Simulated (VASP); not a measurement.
Here is a VASP 6.6.1 calculation.

INCAR

```
AGGAC = 1.0 ; AGGAX = 1.0
ALDAC = 0.0 ; ALDAX = 1.0
ALGO = Normal ; EDIFF = 1E-6
ENCUT = 520 ; GGA = B5
ISIF = 2 ; ISMEAR = -1
LASPH = True ; LCHARG = False
LREAL = False ; LWAVE = False
NBANDS = 16 ; NELM = 60
PREC = Accurate ; SIGMA = 0.05
```

File KPOINTS:

```
k-points
0
Gamma
  7 7 6
```

File POSCAR:

```
Se
1.0
    5.5896940112      0.0000000000      0.0000000000
   -2.7948470056      4.8408170131      0.0000000000
    0.0000000000      0.0000000000      5.0724792351
Se
3
Direct
    0.8237012954      0.8237012954      0.0000000000
    0.0000000000      0.1762987046      0.6666666667
    0.1762987046      0.0000000000      0.3333333333
```

Potentials or basis: VASP PAW PBE potentials, release 64 (Se).

Command:

```sh
$ cat potpaw_PBE.64/Se/POTCAR > POTCAR
$ mpirun -np 1 vasp_std > vasp.out
```

(1) Predict the largest force.

(2) Estimate the pressure.

## Answers

(1) 0.053 eV/Å.

(2) 0.1 GPa.

Caveat: the PAW data sets were made with another functional, which shifts forces and pressure a little; this functional lacks dispersion, which binds layers or chains, so the pressure and a relaxed spacing across them are unreliable.

The BLYP single point behind this (3 atoms in its input) needed 92 s of wall time on one MPI rank of Intel Xeon Platinum 8259CL (Skylake/Cascade Lake). The host was shared with other jobs.
